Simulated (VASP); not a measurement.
# NF3 on the (0 0 1) face of WS2, part 5 of 5

Does NF3 stick to the (0 0 1) face of WS2, and does it stay whole? The molecule starts over a top site, tilted. The start is a cell from a database of measured crystal structures.

VASP 6.6.1, plane waves and PAW; the level of theory is named at each step.

So far. Step 4 (The free molecule): Energy at zero smearing: -15.06905 eV. Step 5 (The molecule on the surface): The run ended after 47 ionic steps, 1.623 eV below its first step, once the forces on the free atoms met EDIFFG = -0.03.

## (6) Potential and states with the molecule

Level of this step: RPBE with D3(BJ), no spin polarisation; plane waves and PAW (S, W, F, N) (VASP).

A static run like the clean slab's shows how the vacuum level shifts, by charge transfer, by any dipole of the adsorbate and by the slab's own rearrangement.

Contents of INCAR:

```
SYSTEM = W4S8NF3
PREC = Normal
ENCUT = 400
EDIFF = 1E-06
NELM = 120
ISMEAR = 0
SIGMA = 0.05
LREAL = Auto
ALGO = Fast
GGA = RP
IVDW = 12
NBANDS = 85
LORBIT = 11
LWAVE = .FALSE.
LCHARG = .TRUE.
NCORE = 4
IDIPOL = 3
LDIPOL = .TRUE.
DIPOL = 0.5 0.5 0.474
LVHAR = .TRUE.
LVACPOTAV = .TRUE.
NEDOS = 1500
```

Contents of POSCAR:

```
W4S8NF3
1.0
    6.3160015371      0.0000000000      0.0000000000
   -3.1580007687      5.4698177815      0.0000000000
    0.0000000000      0.0000000000     22.8267553070
S W F N
8 4 3 1
Direct
    0.6666666700      0.3333333300      0.3478374300
    0.6666666700      0.8333333300      0.3478374300
    0.1666666700      0.3333333300      0.3478374300
    0.1666666700      0.8333333300      0.3478374300
    0.6665975265      0.3331515221      0.4831874008
    0.6666005192      0.8333303922      0.4831959270
    0.1664805727      0.3332124291      0.4832055966
    0.1666217814      0.8333128231      0.4829295410
    0.3333803092      0.1668229411      0.4154726469
    0.3333521566      0.6665202554      0.4154663805
    0.8332805983      0.1666104859      0.4154933986
    0.8331357228      0.6665265082      0.4154733018
    0.0094282158      0.5418355622      0.6685358962
    0.9139657393      0.8325830042      0.6688858470
    0.2656706586      0.9039622284      0.6319200110
    0.0132666297      0.7244073605      0.6316274791
```

Contents of KPOINTS:

```
Automatic mesh
0
Gamma
3 3 1
0 0 0
```

The projector-augmented-wave data sets are S, W, F and N (PBE family, release 64).

Launch:

```console
$ mpirun -np 4 vasp_std
```

Log:

```text
[... set-up lines as in an earlier step ...]
 entering main loop
       N       E                     dE             d eps       ncg     rms          rms(c)
DAV:   1     0.698849181112E+03    0.69885E+03   -0.32118E+04   874   0.736E+02
DAV:   2    -0.186572647472E+02   -0.71751E+03   -0.67300E+03  1255   0.200E+02
DAV:   3    -0.110051919808E+03   -0.91395E+02   -0.90227E+02  1084   0.760E+01
DAV:   4    -0.112105464361E+03   -0.20535E+01   -0.20370E+01  1156   0.129E+01
DAV:   5    -0.112150402089E+03   -0.44938E-01   -0.44872E-01  1076   0.177E+00    0.585E+01
RMM:   6    -0.105598842388E+03    0.65516E+01   -0.13455E+01   974   0.871E+00    0.249E+01
RMM:   7    -0.104750616214E+03    0.84823E+00   -0.34365E+00   992   0.512E+00    0.142E+01
RMM:   8    -0.104800441276E+03   -0.49825E-01   -0.15944E+00  1060   0.326E+00    0.328E+00
RMM:   9    -0.104746456692E+03    0.53985E-01   -0.22090E-01  1040   0.178E+00    0.241E+00
RMM:  10    -0.104738339269E+03    0.81174E-02   -0.61130E-02  1067   0.620E-01    0.202E+00
RMM:  11    -0.104736780258E+03    0.15590E-02   -0.83513E-03  1105   0.290E-01    0.111E+00
RMM:  12    -0.104735676753E+03    0.11035E-02   -0.38078E-03  1120   0.141E-01    0.659E-01
RMM:  13    -0.104734951910E+03    0.72484E-03   -0.98538E-04  1062   0.845E-02    0.343E-01
RMM:  14    -0.104734898823E+03    0.53087E-04   -0.24336E-04  1098   0.460E-02    0.148E-01
RMM:  15    -0.104734972975E+03   -0.74153E-04   -0.17616E-04  1052   0.330E-02    0.210E-02
RMM:  16    -0.104735116391E+03   -0.14342E-03   -0.83852E-05  1109   0.209E-02    0.474E-02
RMM:  17    -0.104735304008E+03   -0.18762E-03   -0.52935E-05  1118   0.165E-02    0.554E-02
RMM:  18    -0.104735413124E+03   -0.10912E-03   -0.29960E-05  1122   0.100E-02    0.657E-02
RMM:  19    -0.104735508812E+03   -0.95688E-04   -0.10056E-05  1019   0.675E-03    0.278E-02
RMM:  20    -0.104735552470E+03   -0.43658E-04   -0.35977E-06   924   0.389E-03    0.224E-03
RMM:  21    -0.104735575250E+03   -0.22780E-04   -0.13489E-06   851   0.268E-03    0.333E-03
RMM:  22    -0.104735584169E+03   -0.89190E-05   -0.78208E-07   863   0.185E-03    0.858E-03
RMM:  23    -0.104735586070E+03   -0.19017E-05   -0.16843E-07   664   0.101E-03    0.745E-03
RMM:  24    -0.104735590931E+03   -0.48610E-05   -0.16384E-07   718   0.835E-04    0.151E-03
RMM:  25    -0.104735591946E+03   -0.10150E-05   -0.61672E-08   550   0.640E-04    0.721E-04
RMM:  26    -0.104735592669E+03   -0.72263E-06   -0.38513E-08   541   0.563E-04
 -----------------------------------------------------------------------------
|                                                                             |
|           W    W    AA    RRRRR   N    N  II  N    N   GGGG   !!!           |
|           W    W   A  A   R    R  NN   N  II  NN   N  G    G  !!!           |
|           W    W  A    A  R    R  N N  N  II  N N  N  G       !!!           |
|           W WW W  AAAAAA  RRRRR   N  N N  II  N  N N  G  GGG   !            |
|           WW  WW  A    A  R   R   N   NN  II  N   NN  G    G                |
|           W    W  A    A  R    R  N    N  II  N    N   GGGG   !!!           |
|                                                                             |
|     Did not find any points to average over, which means that no vacuum     |
|     field-free region was found. Please increase the size of  your cell     |
|     in the dimension of the dipole correction to obtain accurate            |
|     workfunction values.                                                    |
|                                                                             |
 -----------------------------------------------------------------------------

   1 F= -.12863656E+03 E0= -.12863656E+03  d E =-.112780E-10
```

The job ended after 65 s (4 MPI ranks of Intel Xeon Platinum 8488C (Sapphire Rapids), shared host; peak memory 0.84 GiB).

OUTCAR, selected parts (step 6):

```text
   k-points           NKPTS =      5   k-points in BZ     NKDIM =      5   number of bands    NBANDS=     85

   NELECT =      98.0000    total number of electrons

 dipolmoment           0.000000      0.000000      0.046032 electrons x Angstroem

 E-fermi :  -2.0221

 k-point     1 :       0.0000    0.0000    0.0000
  band No.  band energies     occupation
    ...
     45      -3.5389      2.00000
     46      -3.1906      2.00000
     47      -3.1902      2.00000
     48      -3.1851      2.00000
     49      -2.2464      2.00000
     50       0.6599      0.00000
     51       0.6621      0.00000
     52       0.6624      0.00000
     53       0.7220      0.00000
     54       0.7224      0.00000
    ...

 Edisp (eV)  -23.90097

  Total     -22.09088   -22.08990    -3.97537    -0.06961    -0.11704    -0.14430
  in kB     -44.88118   -44.87920    -8.07660    -0.14142    -0.23779    -0.29318
  external pressure =      -32.61 kB  Pullay stress =        0.00 kB

 POSITION                                       TOTAL-FORCE (eV/Angst)
 -----------------------------------------------------------------------------------
      3.15800      1.82327      7.94000         0.002359     -0.005663     -0.018099
      1.57900      4.55818      7.94000        -0.001237     -0.000283     -0.016747
      0.00000      1.82327      7.94000        -0.006586     -0.005671     -0.017929
     -1.57900      4.55818      7.94000        -0.001698     -0.001637     -0.017913
      3.15814      1.82228     11.02960        -0.004628      0.009893      0.004993
      1.57859      4.55817     11.02980         0.005008     -0.006206      0.001813
     -0.00079      1.82261     11.03002         0.008215      0.006172     -0.001614
     -1.57922      4.55807     11.02371         0.002704      0.001596      0.003761
      1.57880      0.91249      9.48389         0.001201     -0.009485      0.011166
      0.00058      3.64574      9.48375        -0.004412      0.005915      0.017530
      4.73685      0.91133      9.48437        -0.000006     -0.000211      0.018533
      3.15720      3.64578      9.48391         0.002688      0.002821      0.016034
     -1.65157      2.96374     15.26051         0.010491     -0.012176     -0.008525
      3.14331      4.55408     15.26849        -0.013597      0.009668     -0.005312
     -1.17674      4.94451     14.42468         0.002001      0.005251      0.018904
     -2.20389      3.96238     14.41801        -0.002503      0.000017     -0.006596
 -----------------------------------------------------------------------------------
    total drift:                               -0.000709      0.005876      0.135874

  FREE ENERGIE OF THE ION-ELECTRON SYSTEM (eV)
  ---------------------------------------------------
  free  energy   TOTEN  =      -128.6365630108 eV

  energy  without entropy=     -128.6365630108  energy(sigma->0) =     -128.63656301

 vacuum level on the upper side and lower side of the slab         3.610         3.365

[... 6 parts as in an earlier step ...]

[... 9 further parts left out ...]
```

Numbers from this step:

```
electronic cycles    : 26
Fermi energy         : -2.022 eV
dipole moment        : 0, 0, 0.04603 e·Å
vacuum levels        : 3.616, 3.375 eV
ionisation potential : 5.856 eV
electron affinity    : 4.021 eV
```

The density of states has structure finer than the step of the table below, so its rows give means over 0.5 eV, whole bins alone (the curve runs from -12.0 to 9.83 eV). Peaks (eV: height): total -5.91: 66.7, -3.55: 41.4, 2.66: 47.2, 2.91: 39.7; S p -4.57: 12.3, -3.55: 15.7, -1.94: 14.3, -1.34: 14.0; W s -6.05: 3.44, -4.65: 2.72, 6.47: 5.67, 8.30: 3.61; W d 2.66: 30.9, 2.91: 23.5, 3.40: 22.6, 3.84: 16.4; F p -9.82: 20.8, -5.91: 32.2, -4.92: 26.5, -4.49: 18.3.

The density of states by energy, zero at the valence-band top; means over each step; values in states/eV/cell:

```csv
energy (eV),total,S p,W s,W d,F p,N p
-10.5,0,0,0,0,0,0
-10.0,6.86,4.8e-5,0,0,3.73,1.65
-9.5,1.12,0,0,0,0.610,0.270
-9.0,0,0,0,0,0,0
-8.5,0.00531,0,0,0,0.00244,0.00108
-8.0,3.97,0.00322,8.8e-4,0.00131,1.83,0.806
-7.5,0,0,0,0,0,0
-7.0,0.00125,3.7e-4,2.1e-4,1.3e-4,0,0
-6.5,1.75,0.498,0.292,0.229,0.00158,1.6e-4
-6.0,19.7,3.34,1.26,2.49,6.44,0.0191
-5.5,9.03,2.97,0.195,2.61,0.0210,8.8e-5
-5.0,9.01,0.460,0.0344,0.202,6.32,4.1e-5
-4.5,19.1,4.71,0.943,2.87,3.60,2.6e-4
-4.0,6.40,2.04,0.169,2.16,0.00659,3.0e-4
-3.5,11.3,4.11,9.7e-5,3.39,0.269,0.0886
-3.0,14.2,3.93,0.180,2.89,1.69,0.633
-2.5,8.31,2.91,0.0249,3.25,0.00107,3.0e-4
-2.0,10.3,4.92,8.1e-4,1.43,0.00823,0.00295
-1.5,10.2,4.86,0.0136,1.50,0.00446,0.00199
-1.0,6.50,1.09,0.0709,3.39,0.00104,2.4e-4
-0.5,7.96,1.40,0.0871,4.53,0.00152,5.1e-4
0.0,1.38,0.198,0.00851,0.868,4.3e-4,2.4e-4
0.5,0,0,0,0,0,0
1.0,0,0,0,0,0,0
1.5,0.0219,8.4e-4,0.00176,0.0163,0,0
2.0,3.48,0.506,0.0995,1.85,0.00381,0.00126
2.5,12.8,2.01,0.0686,7.55,0.0250,0.0123
3.0,15.0,2.73,0.0456,7.56,0.295,0.222
3.5,20.4,1.29,0.227,7.04,2.92,3.59
4.0,10.8,1.49,0.00111,4.27,0.430,0.665
4.5,4.72,1.30,2.7e-5,2.16,0.00304,0.00502
5.0,9.22,1.75,0.180,3.66,0.0323,0.0100
5.5,6.23,0.166,0.362,0.192,0.128,0.0573
6.0,1.77,0.182,0.0139,0.501,0.00448,0.00147
6.5,12.7,0.589,1.33,0.569,0.123,0.0713
7.0,11.6,0.388,0.684,0.264,0.120,0.0477
7.5,8.00,0.407,0.523,0.295,0.0326,0.0136
8.0,13.5,0.403,0.184,0.371,0.0711,0.0309
8.5,13.2,0.872,0.694,0.389,0.0761,0.0578
9.0,0.445,6.9e-4,8.2e-6,8.7e-4,1.8e-4,8.4e-5
9.5,0,0,0,0,0,0
```

Zero at the Fermi level. The planar average of the electrostatic potential by height:

```csv
height (Å),planar average of the electrostatic potential (eV)
0.0,5.40
0.5,5.40
1.0,5.40
1.5,5.40
2.0,5.40
2.5,5.40
3.0,5.40
3.5,5.40
4.0,5.40
4.5,5.40
5.0,5.39
5.5,5.37
6.0,5.28
6.5,4.84
7.0,2.76
7.5,-7.37
8.0,-14.8
8.5,-8.37
9.0,-7.86
9.5,-10.1
10.0,-7.63
10.5,-8.83
11.0,-14.9
11.5,-6.49
12.0,2.97
12.5,4.85
13.0,5.19
13.5,5.00
14.0,2.86
14.5,0.508
15.0,0.902
15.5,2.02
16.0,5.15
16.5,5.57
17.0,5.63
17.5,5.64
18.0,5.64
18.5,5.64
19.0,5.64
19.5,5.64
20.0,5.64
20.5,5.64
21.0,5.64
21.5,5.64
22.0,5.61
22.5,5.41
```

Density of states in the PAW spheres, an atom over height of the layer and energy from the Fermi level.

Ten even steps from '_' (0.00 states/eV) to '@' (2.84 states/eV), each cell a mean:
```
__________
__________
__..______
__--______
__--______
::::::____
::::::____
::::::____
..::..____
..::....__
..--..::..
..::..____
..::..____
::--::::++
__..__==@@
..::..____
__..__..::
..==..--##
__________
__________
__________
__________
```
Columns: height of the layer (Å) from 7.9 to 15.3 (not evenly spaced); rows upwards: energy from the Fermi level (eV) from -7.9 to 0.5.

Valence density in the ca plane at fractional y = 0.833, with atoms of S and F within 0.2 Å of it. It is the smooth field of the valence electrons, not physical close to the nuclei.

Ten steps, logarithmic in the rise over the least value, from '0' (0 e/Å³) to '9' (11 e/Å³), each cell a mean:
```
00000000000000000012222333222210000013589841
00000000000000000011222333222110000002589841
00000000000000000123333333333321000001367630
00000000000000000234444323344442100000133210
00000000000000001344454323454453100000001000
00000000000000001354144323442353100000000000
00000000000000001345454323454443100000000000
00000000000000000234444323344432100000000000
00000000000000000112333333333221000000000000
00000000000000000011222333222110000000000000
00000000000000000012222333222210000012220000
00000000000000000123443333344431000136642000
00000000000000001245554323455543100257862000
00000000000000001354244323453453100247752000
00000000000000001354344323453453100135642100
00000000000000001245554323455542100135543210
00000000000000000123433333334321000134556520
```
Columns run along c (16.0 Å, from fractional 0.03 to 0.73 of the cell), rows up along a (6.3 Å). Atoms in or near the plane, at fractional coordinates: S at (0.35, 0.67), S at (0.35, 0.17), S at (0.48, 0.67), S at (0.48, 0.17), F at (0.67, 0.91).

Electrostatic potential energy in the ca plane at fractional y = 0.833, with atoms of S and F within 0.2 Å of it. With pseudopotentials it is smooth inside the atoms' cores, unlike the true potential.

Ten even steps from '0' (-71 eV) to '9' (4 eV), each cell a mean:
```
99999999999999999999998777899999999999731499
99999999999999999999998777899999999999821399
99999999999999999999888878888999999999975799
99999999999999999985468888864589999999999999
99999999999999999960016899720048999999999999
99999999999999999940005899710028999999999999
99999999999999999961027899730059999999999999
99999999999999999986678888876689999999999999
99999999999999999999998877889999999999999999
99999999999999999999998777899999999999999999
99999999999999999999998777899999999999999999
99999999999999999998788888887789999997799999
99999999999999999972137888841269999984379999
99999999999999999940006899710038999984479999
99999999999999999950006899710038999987689999
99999999999999999973248888852379999986678999
99999999999999999998888888888899999997777899
```
Columns run along c (16.0 Å, from fractional 0.03 to 0.73 of the cell; values clipped at the 3rd and 97th percentile), rows up along a (6.3 Å). Atoms in or near the plane, at fractional coordinates: S at (0.35, 0.67), S at (0.35, 0.17), S at (0.48, 0.67), S at (0.48, 0.17), F at (0.67, 0.91).

The map of layer states is cut here 0.5 eV above the Fermi level, so it leaves out the states above that.

At the end the adsorbate's closest contact with the slab is F-S at 3.45 Å, 0.56 Å to the side of the slab's atom, and its lowest atom lies 3.39 Å above the highest atom of the slab.

The vacuum levels are read from the flat parts of the potential; the two faces differ by 0.24 eV, the step that the slab's dipole of 0.046 e·Å makes.

VASP counts the dipole in electrons times Å, so a positive number points the physical dipole along −c.

The program found no field-free point at its default tolerance, and its printed vacuum level lies off the flat part of the planar average, by -0.01 eV at the upper face; the levels here are read from the flat part.

## (7) Derived quantities

This step: slab, RPBE + D3(BJ); plane waves and PAW (VASP 6.6.1).

No new run; the numbers come from the runs before.

This step gave:

```
adsorption energy                  : -0.1340 eV
shortest molecule-surface distance : 3.446 Å
nearest pair                       : F-S
```

Adsorption energy = -128.637 eV (slab with the molecule) less -113.434 eV (clean slab) less -15.069 eV (free molecule), all at zero smearing; the cell's area is 34.5 Å².

## (8) Results

| Quantity | Value |
| --- | --- |
| adsorption energy | -0.134 eV |
| shortest molecule-surface distance | 3.45 Å |
| nearest pair | F-S |

NF3 binds by 0.13 eV, with F-S at 3.45 Å as the closest contact. At the end the adsorbate's closest contact with the slab is F-S at 3.45 Å, 0.56 Å to the side of the slab's atom, and its lowest atom lies 3.39 Å above the highest atom of the slab. The most stretched bond, F-N, goes from 1.42 Å in the free molecule to 1.42 Å, so the molecule stays whole. The closest contact is 2.13 times the sum of the covalent radii, too long for a chemical bond. All runs with the molecule are without spin. The energy includes any attraction or repulsion between the molecule and its images. The energy holds no zero-point or thermal part and belongs to this coverage, this thin slab and the geometry reached, which no test shows to be a minimum. Spin-orbit coupling is left out, which matters for the heavy elements here. The cell in the plane was kept as given and was not relaxed here. The slab is a single thin layer, with no crystal below it.

[Lines on the potential files, build, host, timing and source positions are cut from VASP's logs without a mark.]

[Logs are printed without paths, hosts, clocks, repeated set-up lines and the standing remarks that a program may print on its own settings, such as how far it seeks lower states.]

[Hosts, paths, dates, database ids (printed as entryN), source tags and the programs' standing remarks are cut or masked in the printed files.]

[Runs that stopped without an error message from VASP are left out.]

[In band tables of VASP the shares of atoms and orbitals are scaled to a sum of 1 inside the atoms' spheres.]
